PBE puts the lattice constant of cubic CoSi at 4.429 Å, 0.2 % below the measured 4.438 Å, yet its bands, computed at a slightly shorter cell, leave the highest occupied level at M about 0.09 eV too close to the Fermi level. The band energies were measured by angle-resolved photoemission in "Observation of Chiral Fermions with a Large Topological Charge and Associated Fermi-Arc Surface States in CoSi" (2018, arXiv:1809.01312).

| quantity, as the paper describes it | measured | unit | conditions | method | source |
| --- | --- | --- | --- | --- | --- |
| band energy: middle (nearly flat) spin-1 branch at Gamma, binding energy below Fermi level | 0.0050 ± 0.005 (printed as 5 meV) | eV | 25 K | ARPES, EDC analysis at 170 eV; single crystal by chemical vapour transport, cleaved along (001) | this paper |
| band energy: top of lower spin-1 branch at Gamma, binding energy below Fermi level | 0.020 ± 0.02 (printed as 20 meV) | eV | 25 K | ARPES, MDC fits with linear dispersion at 170 eV; single crystal by chemical vapour transport, cleaved along (001) | this paper |
| band energy: top of highest occupied band at M, binding energy below Fermi level | ≈0.12 | eV | 25 K | ARPES at 136 eV along MR; single crystal by chemical vapour transport, cleaved along (001) | this paper |
| a: cubic lattice constant used for the Brillouin-zone size | 4.438 | Å | – | – | earlier work, as cited there |

Both Γ entries describe one threefold crossing, the spin-1 node. Its middle branch was read from energy curves divided by the Fermi function; its lower branch was extrapolated from fits that assume a linear band. The paper calls the lattice constant experimental but gives no direct source, temperature or error for it; recalled handbook values lie between 4.44 and 4.45 Å.

The target is a mean miss of 0.5 % or less on the lattice constant. Zero-point motion and heat lengthen a real lattice by roughly 0.1 to 0.5 % over the static one computed here, so a closer match would prove nothing more. The band energies lie too near zero for percentages and are judged in eV. The first rung, PBE with a coarse mesh and a 300 eV cutoff, is deliberately crude and may not end the climb even if it meets the target.

| quantity | level | computed | measured | computed − measured | CPU time in min (processor) |
| --- | --- | --- | --- | --- | --- |
| Spin-1 node at Γ, middle branch; Spin-1 node at Γ, lower branch (eV) | LDA at the PBEsol cell | −0.009 | 0.0050 ± 0.005; 0.020 ± 0.02 | −0.014; −0.029 | 4.9 (EPYC 9R45) |
|  | PBE at the PBEsol cell | −0.008 |  | −0.013; −0.028 | 4.6 (EPYC 9R45) |
|  | r2SCAN at the PBEsol cell | −0.003 |  | −0.008; −0.023 | 16 (EPYC 9R45) |
| Highest occupied band at M (eV) | LDA at the PBEsol cell | 0.021 | ≈0.12 | −0.099 | 4.9 (EPYC 9R45) |
|  | PBE at the PBEsol cell | 0.026 |  | −0.094 | 4.6 (EPYC 9R45) |
|  | r2SCAN at the PBEsol cell | 0.039 |  | −0.081 | 16 (EPYC 9R45) |
| Lattice constant a (Å) | PBE, coarse k mesh, 300 eV | 4.428 | 4.438 | −0.010 (−0.2 %) | – |
|  | LDA | 4.353 |  | −0.085 (−1.9 %) | – |
|  | PBE | 4.429 |  | −0.009 (−0.2 %) | – |

The coarse PBE run gives 4.428 Å, inside the target. The next rung should remove the numerical doubt by using an 8×8×8 mesh and a 600 eV cutoff.

LDA at those settings gives 4.353 Å, 1.9 % short and far outside the target. Overbinding is its familiar bias, and gradient corrections should weaken it.

PBE at the same settings gives 4.429 Å, and the climb stops. It also clears the coarse run, from which it differs by 0.001 Å. The two relaxations behind each cell took about 4, 10 and 23 CPU minutes in the order of the climb, on three different processors, so they do not price the rungs.

A static cell 0.2 % short is what a sound functional should give, and against the recalled upper value of 4.45 Å the miss would still be only about 0.5 %. Some cancellation is nevertheless likely: PBE usually stretches silicon-like bonds and does not stretch the 3d metals in the same way, and CoSi contains both kinds of bonding.

The band energies come from VASP 6.6.1 runs at the PBEsol cell, 1.2 % shorter than the measured one, where PBE is under 6.9 GPa of pressure and LDA under 5.7 GPa of tension; the relaxations also used VASP. In the PBE run below, `SIGMA` and the mesh fix how sharply the Fermi level is defined. Each depth is the printed Fermi energy minus a level: 12.5715 eV at Γ, 12.5372 eV at M. The vertical bar follows band 26, the last one filled if CoSi were an insulator; the Γ and R nodes both straddle it.

The input:

```
=== INCAR ===
PREC = Accurate ; ENCUT = 520
EDIFF = 1E-6 ; ISMEAR = 1
SIGMA = 0.1 ; LREAL = False
LASPH = True ; NELM = 80
ALGO = Fast ; ISIF = 2
LWAVE = False ; LCHARG = False
LMAXMIX = 4 ; GGA = PE
NBANDS = 36 ; KPAR = 4
=== KPOINTS ===
regular mesh
0
Gamma
  8 8 8
=== KPOINTS_OPT ===
explicit points
128
Reciprocal
 0.0000000000  0.0000000000  0.0000000000 1
 0.0000000000  0.0555555556  0.0000000000 1
 0.0000000000  0.1111111111  0.0000000000 1
 0.0000000000  0.1666666667  0.0000000000 1
 0.0000000000  0.2222222222  0.0000000000 1
 0.0000000000  0.2777777778  0.0000000000 1
[...]
=== POSCAR ===
CoSi
1.0
    4.3865828305      0.0000000000      0.0000000000
    0.0000000000      4.3865828305      0.0000000000
    0.0000000000      0.0000000000      4.3865828305
  Co              Si
     4     4
Direct
     0.1457490871223968    0.1457490871223968    0.1457490871223968
     0.3542509128776032    0.8542509128776032    0.6457490871223968
     0.6457490871223968    0.3542509128776032    0.8542509128776032
     0.8542509128776032    0.6457490871223968    0.3542509128776032
     0.8433334726077035    0.8433334726077035    0.8433334726077035
     0.6566665273922965    0.1566665273922965    0.3433334726077035
     0.3433334726077035    0.6566665273922965    0.1566665273922965
     0.1566665273922965    0.3433334726077035    0.6566665273922965
=== PAW datasets ===
Co Si (PBE set)
[the cell comes from an earlier relaxation]
```

Launched with:

```
mpirun -np 4 vasp_std > vasp.out
```

Output ([...] marks what is left out):

```
--- OSZICAR ---
N       E                     dE             d eps       ncg     rms          rms(c)
[...]
RMM:  19    -0.546942418606E+02   -0.98330E-06   -0.19179E-05  4055   0.197E-02    0.118E-02
RMM:  20    -0.546942416794E+02    0.18120E-06   -0.15841E-06  2337   0.791E-03
   1 F= -.54694242E+02 E0= -.54695051E+02  d E =0.242923E-02
--- OUTCAR ---
The static configuration has the point symmetry C_3 .
 Subroutine INISYM returns: Found 12 space group operations
 Found     45 irreducible k-points:
[...]
 Fermi energy:        12.5635242628
[...]
[levels in eV at the symmetry points, from vasprun.xml: bands up to no. 26 | those above; the bands overlap]
  Γ    11.7630  11.7630  12.5715  12.5715  |  12.5715  15.2076  15.2076
  M    11.5366  11.5366  12.5372  12.5372  |  13.1968  13.1968  14.6944
  R    11.3028  11.3028  12.3483  12.3483  |  12.3483  12.3483  18.1891
  X    11.9040  11.9040  12.0731  12.0731  |  13.6177  13.6177  14.1635
  valence top 12.5727, conduction bottom 12.3483 over the mesh and all further points
```

The run used 71 s of wall time (4.6 min of CPU time) on 4 MPI ranks of AMD EPYC 9R45 (Zen 5), shared host; peak memory 0.31 GiB.

The Γ node comes out 8 meV above the Fermi level instead of 5 ± 5 or 20 ± 20 meV below. This miss is too small to interpret. The smearing is 0.1 eV, wider than the computed distance of the Γ or the M level from the Fermi level, and such levels may themselves hold the Fermi level in place. A separate PBE run for the density of states in the same cell printed a Fermi energy of 12.5521 eV, 11 meV lower, a shift larger than the computed height of the node. Taken at face value it points away from the measurement: the node would sit higher still and M nearer the Fermi level. Spin-orbit coupling, left out here, splits the node by about 50 meV in a calculation that the paper cites; the measurement allows a gap of up to about 40 meV. The paper's own GGA calculation, also without spin-orbit coupling but on a denser mesh, has the node 15 meV above.

The miss at M is larger, and the R node helps to judge it. PBE puts that node roughly 0.22 eV below the Fermi level; the paper measured about 0.1 eV and calculated about 0.2 eV. The paper reports no composition or carrier density that would fix the Fermi level of its crystals. Doping or a misplaced Fermi level would, however, move all levels together, whereas M needs to go down and R up. The paper suggests band renormalization for the offsets at the nodes. Squeezing the bands towards the Fermi level would indeed help R, but it would worsen M and could not change the sign at Γ.

The reading at M may contribute. A broad peak close to the Fermi edge is cut off on one side and looks deeper than it is, and another cut in the paper hinted at a band close to the Fermi level there. Further checks with rotated polarization and soft x-rays still found no crossing. How much the short cell adds is open; bands at 4.438 Å with all other settings unchanged would show it. Spin-orbit coupling, a denser mesh and less smearing would each need a test of their own.

The r2SCAN run changes the functional and, through `ALGO`, the solver; `LMIXTAU` brings the kinetic-energy density, which this functional needs, into the mixing between steps.

The input, as changes against the previous one (- removed, + added):

```diff
-INCAR: ALGO = Fast
+INCAR: ALGO = Normal
-INCAR: GGA = PE
+INCAR: LMIXTAU = T
+INCAR: METAGGA = R2SCAN
```

Launched with:

```
mpirun -np 4 vasp_std > vasp.out
```

Printed output ([...] marks what is left out):

```
--- OSZICAR ---
N       E                     dE             d eps       ncg     rms          rms(c)
[...]
DAV:  18    -0.919627298515E+02    0.15769E-05   -0.10013E-06  1776   0.136E-02    0.855E-04
DAV:  19    -0.919627302726E+02   -0.42106E-06   -0.14092E-07  1744   0.330E-03
   1 F= -.91962730E+02 E0= -.91963503E+02  d E =0.231750E-02
--- OUTCAR ---
The static configuration has the point symmetry C_3 .
 Subroutine INISYM returns: Found 12 space group operations
 Found     45 irreducible k-points:
[...]
 Fermi energy:        12.4861663655
[...]
[levels in eV at the symmetry points, from vasprun.xml: bands up to no. 26 | those above; the bands overlap]
  Γ    11.6157  11.6157  12.4888  12.4888  |  12.4888  15.3401  15.3401
  M    11.3836  11.3836  12.4473  12.4473  |  13.1712  13.1712  14.7679
  R    11.1524  11.1524  12.2820  12.2820  |  12.2820  12.2820  18.5653
  X    11.7713  11.7713  11.9776  11.9776  |  13.5792  13.5792  14.1937
  valence top 12.4903, conduction bottom 12.2820 over the mesh and all further points
```

Time: 4.1 min of wall time (16 min of CPU time) on 4 MPI ranks of AMD EPYC 9R45 (Zen 5), shared host; peak memory 0.31 GiB.

M sinks to 0.039 eV, still 0.081 eV short, and R stays at roughly 0.20 eV. With LDA at 0.021 eV for M, all three functionals miss alike, so the fault cannot be pinned on one of them.

The remaining levels were run for the cell.

| quantity | level | computed | measured | computed − measured |
| --- | --- | --- | --- | --- |
| Lattice constant a (Å) | PBE+D3(BJ) | 4.380 | 4.438 | −0.058 (−1.3 %) |
|  | PBEsol | 4.387 |  | −0.051 (−1.2 %) |
|  | r2SCAN | 4.383 |  | −0.055 (−1.2 %) |

All three fall 1.2 to 1.3 % short, beyond the thermal allowance. The dispersion correction alone shortens the PBE cell by 0.049 Å, so PBE's success depends on leaving it out; whether such pairwise attraction suits a metal, where electrons screen it, is doubtful. PBE+D3(BJ) and PBEsol lack the band rows.

Measurement and calculation agree that CoSi has a band crossing at Γ almost at the Fermi level and a filled band at M. They differ in how safely M is filled: the computed 0.02 to 0.04 eV is comparable to the thermal energy at room temperature, while the measured 0.12 eV is several times larger and keeps holes at M scarce.

1 further measured value of the paper is not compared: no like quantity was computed, the conditions lie outside the computed range, the units could not be converted, or the value follows from others.
